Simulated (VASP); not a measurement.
Here is a VASP 6.6.1 calculation.

File INCAR:

```
SYSTEM = AlReSi
  PREC = Accurate
  ENCUT = 520
  EDIFF = 1E-6
  ISMEAR = 0
  SIGMA = 0.1
  LREAL = .FALSE.
  LASPH = .TRUE.
  NELM = 100
  ALGO = Fast
  ISIF = 2
  LWAVE = .FALSE.
  LCHARG = .FALSE.
  GGA = PS
  NBANDS = 14
```

The input KPOINTS:

```
Automatic mesh
0
G
  18 18 18
  0 0 0
```

Contents of POSCAR:

```
AlReSi
1.0
   -1.5813388961      1.5813388961      4.2349047366
    1.5813388961     -1.5813388961      4.2349047366
    1.5813388961      1.5813388961     -4.2349047366
Al Si Re
1 1 1
Direct
    0.6751808302      0.6751808302      0.0000000000
    0.3310543574      0.3310543574      0.0000000000
    0.9937648224      0.9937648224      0.0000000000
```

Potentials or basis: VASP PAW PBE potentials, release 64 (Al, Si, Re).

Run with:

```sh
$ cat potpaw_PBE.64/Al/POTCAR potpaw_PBE.64/Si/POTCAR potpaw_PBE.64/Re/POTCAR > POTCAR
$ mpirun -np 1 vasp_std > vasp.out
```

Question: Predict the band gap on the k mesh.

Answer: None (metal or under the smearing width).

Question: Predict the pressure.

Answer: -11.3 GPa.

Question: What does it give for the largest force?

Answer: 1.976 eV/Å.

Stress tensor (GPa, compression positive):
```
 -3.89   0.00   0.00
  0.00  -3.89   0.00
  0.00   0.00 -26.12
```

Caveat: the PAW data sets were made with another functional, which shifts forces and pressure a little. Spin-orbit coupling is left out, which matters for the levels of Re.

The PBEsol single point behind this (3 atoms in its input) took 3 min of wall time on one MPI rank of Intel Xeon 6975P-C (Granite Rapids). The host was shared with other jobs.
